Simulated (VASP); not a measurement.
# SbPd (P6_3/mmc) in VASP: relaxation of volume and atoms at fixed shape with PBEsol

Aim: the relaxation of volume and atoms at fixed shape of SbPd with PBEsol.

All numbers are computed with VASP 6.6.1; they aren't measurements. Logs are shortened: lines on timing, memory, paths and dates and some standing lists are left out, and cuts for length are marked.

## (1) The cell of the first run

It takes space group P6_3/mmc (No. 194, hexagonal). The conventional cell has a = 4.075 Å, b = 4.075 Å, c = 5.591 Å, α = 90.00°, β = 90.00°, γ = 120.00°. Sb (site symmetry -6m2) has 6 Pd at 2.74 Å and 6 Sb at 3.65 Å within 3.7 Å. Within 3.6 Å of Pd (site symmetry -3m) lie 6 Sb at 2.74 Å and 2 Pd at 2.80 Å.

## (2) Relaxation of volume and atoms at fixed shape, PBEsol

INCAR reads:

```
SYSTEM = SbPd
  PREC = Accurate
  ENCUT = 500
  EDIFF = 1E-7
  ISMEAR = -1
  SIGMA = 0.1
  LREAL = .FALSE.
  LASPH = .TRUE.
  NELM = 120
  ALGO = Normal
  ISIF = 8
  LWAVE = .FALSE.
  LCHARG = .FALSE.
  GGA = PS
  IBRION = 2
  NSW = 80
  EDIFFG = -0.03
  GGA_COMPAT = .FALSE.
  NELMIN = 4
```

KPOINTS reads:

```
Automatic mesh
0
G
  6 6 4
  0 0 0
```

POSCAR reads:

```
SbPd
1.0
    4.0753000000      0.0000000000      0.0000000000
   -2.0376500000      3.5293130000      0.0000000000
    0.0000000000      0.0000000000      5.5910000000
Sb Pd
2 2
Direct
    0.3333333333      0.6666666667      0.2500000000
    0.6666666667      0.3333333333      0.7500000000
    0.0000000000      0.0000000000      0.0000000000
    0.0000000000      0.0000000000      0.5000000000
```

Potentials or basis: VASP PAW PBE potentials, release 64 (Sb, Pd).

Run with:

```console
> cat potpaw_PBE.64/Sb/POTCAR potpaw_PBE.64/Pd/POTCAR > POTCAR
> mpirun -np 1 vasp_std > vasp.out
```

OUTCAR:

```text
SYSTEM = SbPd
   PREC = Accurate
   ENCUT = 500
   EDIFF = 1E-7
   ISMEAR = -1
   LREAL = .FALSE.
   LASPH = .TRUE.
   NELM = 120
   ISIF = 8
   GGA = PS
   IBRION = 2
   NSW = 80
   EDIFFG = -0.03
   NELMIN = 4

 ion  position               nearest neighbor table
   1  0.333  0.667  0.250-   3 2.74   4 2.74   3 2.74   4 2.74   3 2.74   4 2.74   2 3.65   2 3.65
                             2 3.65   2 3.65   2 3.65   2 3.65
   2  0.667  0.333  0.750-   3 2.74   4 2.74   3 2.74   4 2.74   3 2.74   4 2.74   1 3.65   1 3.65
                             1 3.65   1 3.65   1 3.65   1 3.65
   3  0.000  0.000  0.000-   1 2.74   2 2.74   2 2.74   1 2.74   2 2.74   1 2.74   4 2.80   4 2.80

   4  0.000  0.000  0.500-   1 2.74   2 2.74   2 2.74   1 2.74   2 2.74   1 2.74   3 2.80   3 2.80

  LATTYP: Found a hexagonal cell.
 ALAT       =     4.0753000000
 C/A-ratio  =     1.3719235394

  Lattice vectors:

 A1 = (   4.0753000000,   0.0000000000,   0.0000000000)
 A2 = (  -2.0376500000,   3.5293130000,   0.0000000000)
 A3 = (   0.0000000000,   0.0000000000,   5.5910000000)

Analysis of symmetry for initial positions (statically):
=====================================================================
 Subroutine PRICEL returns:
 Original cell was already a primitive cell.

 Routine SETGRP: Setting up the symmetry group for a
 hexagonal supercell.

 Subroutine GETGRP returns: Found 24 space group operations
 (whereof 12 operations were pure point group operations)
 out of a pool of 24 trial point group operations.

The static configuration has the point symmetry D_3d.
 The point group associated with its full space group is D_6h.

Analysis of symmetry for dynamics (positions and initial velocities):
=====================================================================
 Subroutine PRICEL returns:
 Original cell was already a primitive cell.

 Routine SETGRP: Setting up the symmetry group for a
 hexagonal supercell.

 Subroutine GETGRP returns: Found 24 space group operations
 (whereof 12 operations were pure point group operations)
 out of a pool of 24 trial point group operations.

The dynamic configuration has the point symmetry D_3d.
 The point group associated with its full space group is D_6h.

 Subroutine INISYM returns: Found 24 space group operations
 (whereof 12 operations are pure point group operations),
 and found     1 'primitive' translations

----------------------------------------------------------------------------------------

                                     Primitive cell

  volume of cell :      80.4154

  direct lattice vectors                    reciprocal lattice vectors
     4.075300000  0.000000000  0.000000000     0.245380708  0.141670631  0.000000000
    -2.037650000  3.529313000  0.000000000     0.000000000  0.283341262  0.000000000
     0.000000000  0.000000000  5.591000000     0.000000000  0.000000000  0.178858880

  length of vectors
     4.075300000  4.075299716  5.591000000     0.283341242  0.283341262  0.178858880

  position of ions in fractional coordinates (direct lattice)
     0.333333333  0.666666667  0.250000000
     0.666666667  0.333333333  0.750000000
     0.000000000  0.000000000  0.000000000
     0.000000000  0.000000000  0.500000000

  ion indices of the primitive-cell ions
   primitive index   ion index
                 1           1
                 2           2
                 3           3
                 4           4

----------------------------------------------------------------------------------------

 KPOINTS: Automatic mesh

Automatic generation of k-mesh.
 Grid dimensions read from file:
 generate k-points for:    6    6    4

 Generating k-lattice:

  Cartesian coordinates                     Fractional coordinates (reciprocal lattice)
     0.040896785  0.023611772  0.000000000     0.166666667  0.000000000  0.000000000
     0.000000000  0.047223544  0.000000000     0.000000000  0.166666667  0.000000000
     0.000000000  0.000000000  0.044714720     0.000000000  0.000000000  0.250000000

  Length of vectors
     0.047223540  0.047223544  0.044714720

  Shift w.r.t. Gamma in fractional coordinates (k-lattice)
     0.000000000  0.000000000  0.000000000

 Subroutine IBZKPT returns following result:
 ===========================================

 Found     21 irreducible k-points:

 Following reciprocal coordinates:
            Coordinates               Weight
  0.000000  0.000000  0.000000      1.000000
  0.166667 -0.000000  0.000000      6.000000
  0.333333 -0.000000  0.000000      6.000000
  0.500000  0.000000  0.000000      3.000000
  0.166667  0.166667  0.000000      6.000000
  0.333333  0.166667  0.000000     12.000000
[... 13 lines left out ...]
  0.333333  0.166667  0.500000     12.000000
  0.333333  0.333333  0.500000      2.000000
   k-points           NKPTS =     21   k-points in BZ     NKDIM =     21   number of bands    NBANDS=     19
   number of dos      NEDOS =    301   number of ions     NIONS =      4
   total plane-waves  NPLWV =  37800
   dimension x,y,z NGX =    30 NGY =   30 NGZ =   42
   dimension x,y,z NGXF=    60 NGYF=   60 NGZF=   84
   ions per type =               2   2
   NGX,Y,Z   is equivalent  to a cutoff of  12.24, 12.24, 12.49 a.u.
   NGXF,Y,Z  is equivalent  to a cutoff of  24.48, 24.48, 24.98 a.u.
 SYSTEM =  SbPd
   PREC   = accura    normal or accurate (medium, high low for compatibility)
   ISTART =      0    job   : 0-new  1-cont  2-samecut
   ICHARG =      2    charge: 1-file 2-atom 10-const
   ISPIN  =      1    spin polarized calculation?
   LNONCOLLINEAR =      F non collinear calculations
   LSORBIT =      F    spin-orbit coupling
   LASPH  =      T    aspherical Exc in radial PAW
   ENCUT  =  500.0 eV  36.75 Ry    6.06 a.u.   7.43  7.43 10.19*2*pi/ulx,y,z
   NELM   =    120;   NELMIN=  4; NELMDL= -5     # of ELM steps
   EDIFF  = 0.1E-06   stopping-criterion for ELM
   LREAL  =      F    real-space projection
   EDIFFG = -.3E-01   stopping-criterion for IOM
   NSW    =     80    number of steps for IOM
   IBRION =      2    ionic relax: 0-MD 1-quasi-New 2-CG
   NFREE  =      1    steps in history (QN), initial steepest desc. (CG)
   ISIF   =      8    stress and relaxation
   ISYM   =      2    0-nonsym 1-usesym 2-fastsym
   POTIM  = 0.5000    time-step for ionic-motion
   TEBEG  =    0.0;   TEEND  =   0.0 temperature during run
   PSTRESS=    0.0 pullay stress
   NELECT =      30.0000    total number of electrons
   NUPDOWN=      -1.0000    fix difference up-down
   EMIN   =  10.00;   EMAX   =-10.00  energy-range for DOS
   EFERMI =   0.00;   METHOD = LEGACY
   ISMEAR =    -1;   SIGMA  =   0.10  broadening in eV -4-tet -1-fermi 0-gaus
   EFERMI_NEDOS =   21; number of points for ismear=-14 and -15
   IALGO  =     38    algorithm
   IMIX   =      4    mixing-type and parameters
     AMIX     =   0.40;   BMIX     =  1.00
     AMIX_MAG =   1.60;   BMIX_MAG =  1.00
  volume/ion in A,a.u.               =      20.10       135.67
  Fermi-wavevector in a.u.,A,eV,Ry     =   1.178516  2.227072 18.897133  1.388900
  Thomas-Fermi vector in A             =   2.314844
   LORBIT       =      0    0 simple, 1 ext, 2 COOP (PROOUT), +10 PAW based schemes
   GGA     = PS    functional components
   LHFCALC =     F    Hartree Fock is set to
   AEXX    =    0.0000 exact exchange contribution
   IVDW    =     0    specifies the selected vdW correction
   LEPSILON=     F    determine dielectric tensor
   LRPA    =     F    only Hartree local field effects (RPA)
 conjugate gradient relaxation of ions
 non-spin polarized calculation
  energy-cutoff  :      500.00
  volume of cell :       80.42
 maximum number of plane-waves:      2079
 NGX is ok and might be reduce to    30
   NGX = 15   NGY = 15   NGZ = 21

--------------------------------------- Ionic step        1  -------------------------------------------

 number of electron      30.0000001 magnetization

 Free energy of the ion-electron system (eV)
  ---------------------------------------------------
  ext. energy  EPLUGINS =         0.00000000
  ---------------------------------------------------
  free energy    TOTEN  =       -22.93470913 eV

  energy without entropy =      -22.88050524  energy(sigma->0) =      -22.90760718

------------------------ aborting loop because EDIFF is reached ----------------------------------------

  FORCE on cell =-STRESS in cart. coord.  units (eV):
  Direction    XX          YY          ZZ          XY          YZ          ZX
  --------------------------------------------------------------------------------------
  -------------------------------------------------------------------------------------
  Total        0.1325379      0.1325379      0.1184913     -0.0000000      0.0000000     -0.0000000
  in kB        2.6406539      2.6406534      2.3607917     -0.0000000      0.0000000     -0.0000000
  external PRESSURE =       2.5473664 kB  Pullay stress =       0.0000000 kB

 VOLUME and BASIS-vectors are now :
 -----------------------------------------------------------------------------
  energy-cutoff  :      500.00
  volume of cell :       80.42
      direct lattice vectors                 reciprocal lattice vectors
     4.075300000  0.000000000  0.000000000     0.245380708  0.141670631  0.000000000
    -2.037650000  3.529313000  0.000000000     0.000000000  0.283341262  0.000000000
     0.000000000  0.000000000  5.591000000     0.000000000  0.000000000  0.178858880
[... 39 lines left out ...]
 POSITION                                       TOTAL-FORCE (eV/Angst)
 -----------------------------------------------------------------------------------
     -0.00000      2.35650      1.39991         0.000000      0.000000      0.000000
      2.04079      1.17825      4.19972        -0.000000      0.000000      0.000000
      0.00000      0.00000      0.00000        -0.000000     -0.000000      0.000000
      0.00000      0.00000      2.79981        -0.000000     -0.000000      0.000000
 -----------------------------------------------------------------------------------
    total drift:                               -0.000000      0.000000     -0.000000

  FREE ENERGIE OF THE ION-ELECTRON SYSTEM (eV)
  ---------------------------------------------------
  free  energy   TOTEN  =       -22.9346278039 eV

  energy  without entropy=      -22.8797534266  energy(sigma->0) =      -22.90719062

--------------------------------------- Ionic step        3  -------------------------------------------

 number of electron      30.0000000 magnetization

 Free energy of the ion-electron system (eV)
  ---------------------------------------------------
  ext. energy  EPLUGINS =         0.00000000
  ---------------------------------------------------
  free energy    TOTEN  =       -22.93483521 eV

  energy without entropy =      -22.88034082  energy(sigma->0) =      -22.90758802

 E-fermi :   9.4439     XC(G=0): -11.4779

 val. band max:        9.4275102697   @ k =   0.3333  -0.0000   0.2500
 cond. band min:       9.5695757920   @ k =   0.3333  -0.0000   0.0000
 fundamental gap:      0.1420655223
 Fermi energy:         9.4438941508

 k-point     1 :       0.0000    0.0000    0.0000
  band No.  band energies     occupation
      1      -2.7011      2.00000
      2       0.6706      2.00000
      3       3.2635      2.00000
      4       4.1802      2.00000
      5       4.1802      2.00000
      6       4.6466      2.00000
[... 11 lines left out ...]
     18      12.6335      0.00000
     19      12.6335      0.00000
[... 460 lines left out ...]
 POSITION                                       TOTAL-FORCE (eV/Angst)
 -----------------------------------------------------------------------------------
     -0.00000      2.35445      1.39869         0.000000      0.000000      0.000000
      2.03902      1.17723      4.19606        -0.000000     -0.000000      0.000000
      0.00000      0.00000      0.00000        -0.000000      0.000000      0.000000
      0.00000      0.00000      2.79738        -0.000000      0.000000      0.000000
 -----------------------------------------------------------------------------------
    total drift:                               -0.000000      0.000000     -0.000000

  FREE ENERGIE OF THE ION-ELECTRON SYSTEM (eV)
  ---------------------------------------------------
  free  energy   TOTEN  =       -22.9348352136 eV

  energy  without entropy=      -22.8803408191  energy(sigma->0) =      -22.90758802

 reached required accuracy - stopping structural energy minimisation
```

Wall time 74 s (1 thread of Intel Xeon 8481C, shared host); peak memory 0.21 GiB.

Results:

| Quantity | Value |
| --- | --- |
| Free energy | -22.9348 eV |
| Relaxed volume | 20.14 Å³/atom |
| Relaxed cell | a = 4.078 Å, b = 4.078 Å, c = 5.595 Å, α = 90.00°, β = 90.00°, γ = 120.00° |
| Space group after relaxing (to 0.1 Å) | P6_3/mmc (No. 194) |
| Energy gained by relaxing | 0.0 meV/atom |
| Ionic steps | 3 |
| Pressure after relaxing | 0.0 GPa |
| Band gap on the k mesh | zero (bands 15 and 16 overlap by 4.09 eV) |

Step by step:
```csv
step,energy change (eV),largest force (eV/Å),pressure (GPa),volume (Å³)
1,0.0000,0.0000,0.25,80.42
2,0.0001,0.0000,-0.32,80.79
3,-0.0001,0.0000,0.01,80.58
```

Final structure:
```xyz
4
Lattice="4.0780 0.0000 0.0000 -2.0390 3.5317 0.0000 0.0000 0.0000 5.5948" Properties=species:S:1:pos:R:3 pbc="T T T"
Sb    0.0000    2.3545    1.3987
Sb    2.0390    1.1772    4.1961
Pd    0.0000    0.0000    0.0000
Pd    0.0000    0.0000    2.7974
```

Caveat: the PAW data sets were made with another functional, which shifts forces and pressure a little; spin-orbit coupling is left out, which moves the levels of the heavy elements.

The gap in the log of VASP goes by the Fermi energy; the results here count the filled bands.